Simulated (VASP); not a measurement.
# VW (Cmmm) in VASP: notebook

The runs below take VW through single point, relaxation of cell and atoms, with PBEsol.

Program: VASP 6.6.1. These are calculated values, not measurements. Logs are shortened: lines on timing, memory, paths and dates and some standing lists are left out, and cuts for length are marked.

## Step 1: The cell of the first run

Symmetry: Cmmm, No. 65, orthorhombic system. The conventional cell has a = 3.157 Å, b = 4.534 Å, c = 4.174 Å, α = 90.00°, β = 90.00°, γ = 90.00°. Within 3.5 Å of V (site symmetry mmm) lie 8 W at 2.62 to 3.08 Å and 6 V at 2.76 to 3.16 Å. Within 3.5 Å of W (site symmetry mmm) lie 8 V at 2.62 to 3.08 Å and 6 W at 2.76 to 3.16 Å.

## Step 2: Single point, PBEsol (biaxial strain in the a-b plane: +3.0 %)

The input, INCAR:

```
PREC = Accurate ; ENCUT = 520
EDIFF = 1E-6 ; ISMEAR = 0
SIGMA = 0.1 ; LREAL = F
LASPH = T ; NELM = 60
ALGO = Fast ; ISIF = 2
LWAVE = F ; LCHARG = F
GGA = PS ; NBANDS = 35
```

The input, KPOINTS:

```
Automatic mesh
0
Gamma
  14 10 10
```

The input, POSCAR:

```
VW
1.0
    3.1570218281      0.0000000000      0.0000000000
    0.0000000000      4.5337538984      0.0000000000
    0.0000000000      0.0000000000      4.1740464662
V W
2 2
Direct
    0.0000000000      0.0000000000      0.0000000000
    0.5000000000      0.5000000000      0.0000000000
    0.5000000000      0.0000000000      0.5000000000
    0.0000000000      0.5000000000      0.5000000000
```

Potentials or basis: VASP PAW PBE potentials, release 64 (V_sv, W_sv).

Launch:

```bash
cat potpaw_PBE.64/V_sv/POTCAR potpaw_PBE.64/W_sv/POTCAR > POTCAR
mpirun -np 1 vasp_std > vasp.out
```

OUTCAR:

```text
PREC = Accurate
   ENCUT = 520
   EDIFF = 1E-6
   ISMEAR = 0
   LREAL = F
   LASPH = T
   NELM = 60
   ISIF = 2
   GGA = PS

 ion  position               nearest neighbor table
   1  0.000  0.000  0.000-   3 2.62   3 2.62   3 2.62   3 2.62   2 2.76   2 2.76   2 2.76   2 2.76
                             4 3.08   4 3.08   4 3.08   4 3.08
   2  0.500  0.500  0.000-   4 2.62   4 2.62   4 2.62   4 2.62   1 2.76   1 2.76   1 2.76   1 2.76
                             3 3.08   3 3.08   3 3.08   3 3.08
   3  0.500  0.000  0.500-   1 2.62   1 2.62   1 2.62   1 2.62   4 2.76   4 2.76   4 2.76   4 2.76
                             2 3.08   2 3.08   2 3.08   2 3.08
   4  0.000  0.500  0.500-   2 2.62   2 2.62   2 2.62   2 2.62   3 2.76   3 2.76   3 2.76   3 2.76
                             1 3.08   1 3.08   1 3.08   1 3.08

  LATTYP: Found a simple orthorhombic cell.
 ALAT       =     3.1570218281
 B/A-ratio  =     1.3221468503
 C/A-ratio  =     1.4360856989

  Lattice vectors:

 A1 = (  -3.1570218281,   0.0000000000,   0.0000000000)
 A2 = (   0.0000000000,   0.0000000000,   4.1740464662)
 A3 = (   0.0000000000,   4.5337538984,   0.0000000000)

Analysis of symmetry for initial positions (statically):
=====================================================================
 Subroutine PRICEL returns following result:

  LATTYP: Found a base centered orthorhombic cell.
 ALAT       =     3.1570218281
 B/A-ratio  =     1.4360856989
 C/A-ratio  =     1.3221468503

  Lattice vectors:

 A1 = (   1.5785109141,  -2.2668769492,   0.0000000000)
 A2 = (   1.5785109141,   2.2668769492,   0.0000000000)
 A3 = (   0.0000000000,   0.0000000000,   4.1740464662)

   2 primitive cells build up your supercell.

 Routine SETGRP: Setting up the symmetry group for a
 simple orthorhombic supercell.

 Subroutine GETGRP returns: Found  8 space group operations
 (whereof  8 operations were pure point group operations)
 out of a pool of  8 trial point group operations.

The static configuration has the point symmetry D_2h.

Analysis of symmetry for dynamics (positions and initial velocities):
=====================================================================
 Subroutine PRICEL returns following result:

  LATTYP: Found a base centered orthorhombic cell.
 ALAT       =     3.1570218281
 B/A-ratio  =     1.4360856989
 C/A-ratio  =     1.3221468503

  Lattice vectors:

 A1 = (   1.5785109141,  -2.2668769492,   0.0000000000)
 A2 = (   1.5785109141,   2.2668769492,   0.0000000000)
 A3 = (   0.0000000000,   0.0000000000,   4.1740464662)

   2 primitive cells build up your supercell.

 Routine SETGRP: Setting up the symmetry group for a
 simple orthorhombic supercell.

 Subroutine GETGRP returns: Found  8 space group operations
 (whereof  8 operations were pure point group operations)
 out of a pool of  8 trial point group operations.

The dynamic configuration has the point symmetry D_2h.

 Subroutine INISYM returns: Found  8 space group operations
 (whereof  8 operations are pure point group operations),
 and found     2 'primitive' translations

----------------------------------------------------------------------------------------

                                     Primitive cell

  volume of cell :      29.8719

  direct lattice vectors                    reciprocal lattice vectors
     1.578510914 -2.266876949  0.000000000     0.316754224 -0.220567773  0.000000000
     1.578510914  2.266876949  0.000000000     0.316754224  0.220567773  0.000000000
     0.000000000  0.000000000  4.174046466     0.000000000  0.000000000  0.239575675

  length of vectors
     2.762322901  2.762322901  4.174046466     0.385983654  0.385983654  0.239575675

  position of ions in fractional coordinates (direct lattice)
     0.000000000  0.000000000  0.000000000
     0.500000000  0.500000000  0.500000000

  ion indices of the primitive-cell ions
   primitive index   ion index
                 1           1
                 2           3

----------------------------------------------------------------------------------------

 KPOINTS: Automatic mesh

Automatic generation of k-mesh.
 Grid dimensions read from file:
 generate k-points for:   14   10   10

 Generating k-lattice:

  Cartesian coordinates                     Fractional coordinates (reciprocal lattice)
     0.022625302  0.000000000  0.000000000     0.071428571  0.000000000  0.000000000
     0.000000000  0.022056777  0.000000000     0.000000000  0.100000000  0.000000000
     0.000000000  0.000000000  0.023957568     0.000000000  0.000000000  0.100000000

  Length of vectors
     0.022625302  0.022056777  0.023957568

  Shift w.r.t. Gamma in fractional coordinates (k-lattice)
     0.000000000  0.000000000  0.000000000

 Subroutine IBZKPT returns following result:
 ===========================================

 Found    288 irreducible k-points:

 Following reciprocal coordinates:
            Coordinates               Weight
  0.000000  0.000000  0.000000      1.000000
  0.071429  0.000000  0.000000      2.000000
  0.142857  0.000000  0.000000      2.000000
  0.214286  0.000000  0.000000      2.000000
  0.285714  0.000000  0.000000      2.000000
  0.357143  0.000000  0.000000      2.000000
[... 16 lines left out ...]
  0.428571  0.200000  0.000000      4.000000
  0.500000  0.200000  0.000000      2.000000
 [... further k-points ...]
   k-points           NKPTS =    288   k-points in BZ     NKDIM =    288   number of bands    NBANDS=     35
   number of dos      NEDOS =    301   number of ions     NIONS =      4
   total plane-waves  NPLWV =  27648
   dimension x,y,z NGX =    24 NGY =   36 NGZ =   32
   dimension x,y,z NGXF=    48 NGYF=   72 NGZF=   64
   ions per type =               2   2
   NGX,Y,Z   is equivalent  to a cutoff of  12.64, 13.20, 12.75 a.u.
   NGXF,Y,Z  is equivalent  to a cutoff of  25.28, 26.40, 25.49 a.u.
 SYSTEM =  unknown system
   PREC   = accura    normal or accurate (medium, high low for compatibility)
   ISTART =      0    job   : 0-new  1-cont  2-samecut
   ICHARG =      2    charge: 1-file 2-atom 10-const
   ISPIN  =      1    spin polarized calculation?
   LNONCOLLINEAR =      F non collinear calculations
   LSORBIT =      F    spin-orbit coupling
   LASPH  =      T    aspherical Exc in radial PAW
   ENCUT  =  520.0 eV  38.22 Ry    6.18 a.u.   5.87  8.43  7.76*2*pi/ulx,y,z
   NELM   =     60;   NELMIN=  2; NELMDL= -5     # of ELM steps
   EDIFF  = 0.1E-05   stopping-criterion for ELM
   LREAL  =      F    real-space projection
   EDIFFG = 0.1E-04   stopping-criterion for IOM
   NSW    =      0    number of steps for IOM
   IBRION =     -1    ionic relax: 0-MD 1-quasi-New 2-CG
   NFREE  =      0    steps in history (QN), initial steepest desc. (CG)
   ISIF   =      2    stress and relaxation
   ISYM   =      2    0-nonsym 1-usesym 2-fastsym
   POTIM  = 0.5000    time-step for ionic-motion
   TEBEG  =    0.0;   TEEND  =   0.0 temperature during run
   PSTRESS=    0.0 pullay stress
   NELECT =      54.0000    total number of electrons
   NUPDOWN=      -1.0000    fix difference up-down
   EMIN   =  10.00;   EMAX   =-10.00  energy-range for DOS
   EFERMI =   0.00;   METHOD = LEGACY
   ISMEAR =     0;   SIGMA  =   0.10  broadening in eV -4-tet -1-fermi 0-gaus
   EFERMI_NEDOS =   21; number of points for ismear=-14 and -15
   IALGO  =     68    algorithm
   IMIX   =      4    mixing-type and parameters
     AMIX     =   0.40;   BMIX     =  1.00
     AMIX_MAG =   1.60;   BMIX_MAG =  1.00
  volume/ion in A,a.u.               =      14.94       100.79
  Fermi-wavevector in a.u.,A,eV,Ry     =   1.582857  2.991167 34.088551  2.505438
  Thomas-Fermi vector in A             =   2.682717
   LORBIT       =      0    0 simple, 1 ext, 2 COOP (PROOUT), +10 PAW based schemes
   GGA     = PS    functional components
   LHFCALC =     F    Hartree Fock is set to
   AEXX    =    0.0000 exact exchange contribution
   IVDW    =     0    specifies the selected vdW correction
   LEPSILON=     F    determine dielectric tensor
   LRPA    =     F    only Hartree local field effects (RPA)
 non-spin polarized calculation
 RMM-DIIS sequential band-by-band and
 Gauss-broadening in eV      SIGMA  =   0.10
  energy-cutoff  :      520.00
  volume of cell :       59.74
 maximum number of plane-waves:      1634
 NGX is ok and might be reduce to    24
   NGX = 11   NGY = 17   NGZ = 15

 number of electron      54.0000003 magnetization

 Free energy of the ion-electron system (eV)
  ---------------------------------------------------
  ext. energy  EPLUGINS =         0.00000000
  ---------------------------------------------------
  free energy    TOTEN  =       -47.04190657 eV

  energy without entropy =      -47.02465464  energy(sigma->0) =      -47.03328061

 E-fermi :   9.9227     XC(G=0): -13.3257

 val. band max:        9.9197317341   @ k =   0.2857   0.1000   0.3000
 cond. band min:       9.9227823306   @ k =   0.1429   0.1000   0.1000
 fundamental gap:      0.0030505965
 Fermi energy:         9.9227387701

 k-point     1 :       0.0000    0.0000    0.0000
  band No.  band energies     occupation
      1     -63.4502      2.00000
      2     -63.3428      2.00000
      3     -53.6303      2.00000
      4     -53.5474      2.00000
      5     -28.2494      2.00000
      6     -28.2247      2.00000
[... 27 lines left out ...]
     34      13.3122      0.00000
     35      13.3198      0.00000

 k-point     2 :       0.0714    0.0000    0.0000
  band No.  band energies     occupation
      1     -63.4484      2.00000
      2     -63.3437      2.00000
      3     -53.6289      2.00000
      4     -53.5482      2.00000
      5     -28.2356      2.00000
      6     -28.2105      2.00000
[... 27 lines left out ...]
     34      13.2508      0.00000
     35      13.3069      0.00000
[... 796 lines left out ...]
     34      12.8974      0.00000
     35      13.0171      0.00000

 k-point    24 :       0.5000    0.2000    0.0000
  band No.  band energies     occupation
      1     -63.3869      2.00000
      2     -63.3869      2.00000
      3     -53.5821      2.00000
      4     -53.5821      2.00000
      5     -27.9672      2.00000
      6     -27.9672      2.00000
[... 27 lines left out ...]
     34      12.8529      0.00000
     35      12.9143      0.00000

 [... further k-points ...]

------------------------ aborting loop because EDIFF is reached ----------------------------------------

  FORCE on cell =-STRESS in cart. coord.  units (eV):
  Direction    XX          YY          ZZ          XY          YZ          ZX
  --------------------------------------------------------------------------------------
  -------------------------------------------------------------------------------------
  Total       -4.6355105     -4.3656076     -1.3623921      0.0000000      0.0000000      0.0000000
  in kB     -124.3126553   -117.0745444    -36.5359066      0.0000000      0.0000000      0.0000000
  external PRESSURE =     -92.6410354 kB  Pullay stress =       0.0000000 kB

 VOLUME and BASIS-vectors are now :
 -----------------------------------------------------------------------------
  energy-cutoff  :      520.00
  volume of cell :       59.74
      direct lattice vectors                 reciprocal lattice vectors
     3.157021828  0.000000000  0.000000000     0.316754224  0.000000000  0.000000000
     0.000000000  4.533753898  0.000000000     0.000000000  0.220567773  0.000000000
     0.000000000  0.000000000  4.174046466     0.000000000  0.000000000  0.239575675

 POSITION                                       TOTAL-FORCE (eV/Angst)
 -----------------------------------------------------------------------------------
      0.00000      0.00000      0.00000         0.000000     -0.000000     -0.000000
      1.57851      2.26688      0.00000        -0.000000      0.000000     -0.000000
      1.57851      0.00000      2.08702        -0.000000     -0.000000      0.000000
      0.00000      2.26688      2.08702         0.000000     -0.000000     -0.000000
 -----------------------------------------------------------------------------------
    total drift:                                0.000000     -0.000000     -0.000000

  FREE ENERGIE OF THE ION-ELECTRON SYSTEM (eV)
  ---------------------------------------------------
  free  energy   TOTEN  =       -47.0419065744 eV

  energy  without entropy=      -47.0246546417  energy(sigma->0) =      -47.03328061
```

Run time: 7.5 min. Hardware: 1 thread of Intel Xeon Platinum 8259CL at 2.50GHz (Skylake/Cascade Lake), shared host; peak memory 0.56 GiB.

Results:

```
Free energy            : -47.0419 eV
Pressure               : -9.3 GPa
Band gap on the k mesh : zero (bands 27 and 28 overlap by 2.55 eV)
```

Stress tensor (GPa, compression positive):
```
-12.43   0.00   0.00
  0.00 -11.71   0.00
  0.00   0.00  -3.65
```

Levels at points of the mesh, in eV from the Fermi level:
| k point | band 23 | band 24 | band 25 | band 26 | band 27 | band 28 | band 29 | band 30 | band 31 | band 32 |
| --- | --- | --- | --- | --- | --- | --- | --- | --- | --- | --- |
| (0.00, 0.00, 0.00) | -2.28 | -0.67 | -0.04 | 0.46 | 0.86 | 1.97 | 2.14 | 2.25 | 2.82 | 3.04 |
| (0.50, 0.00, 0.00) | -1.59 | -1.59 | -1.35 | -1.35 | 0.59 | 0.59 | 0.62 | 0.62 | 1.85 | 1.85 |
| (0.00, 0.50, 0.00) | -1.55 | -1.55 | -0.98 | -0.98 | 0.10 | 0.10 | 1.27 | 1.27 | 2.16 | 2.16 |
| (0.50, 0.50, 0.00) | -1.67 | -1.67 | -0.87 | -0.87 | -0.57 | -0.57 | 1.60 | 1.60 | 2.29 | 2.29 |
| (0.00, 0.00, 0.50) | -1.58 | -0.50 | -0.37 | 0.08 | 0.08 | 0.42 | 1.08 | 1.43 | 1.52 | 1.85 |
| (0.50, 0.00, 0.50) | -2.08 | -2.08 | -1.39 | -1.39 | -0.65 | -0.65 | 2.33 | 2.33 | 2.36 | 2.36 |
| (0.00, 0.50, 0.50) | -0.90 | -0.90 | 0.31 | 0.31 | 0.33 | 0.33 | 0.46 | 0.46 | 0.65 | 0.65 |
| (0.50, 0.50, 0.50) | -1.45 | -1.45 | 1.19 | 1.19 | 1.51 | 1.51 | 2.06 | 2.06 | 2.09 | 2.09 |

Caveat: the cell differs from its parent crystal (biaxial strain in the a-b plane: +3.0 %); the stress differs along the axes, from -12 to -4 GPa; the PAW data sets were made with another functional, which shifts forces and pressure a little; spin-orbit coupling is left out, which moves the levels of the heavy elements.

(Part 1 of 2 ends here.)
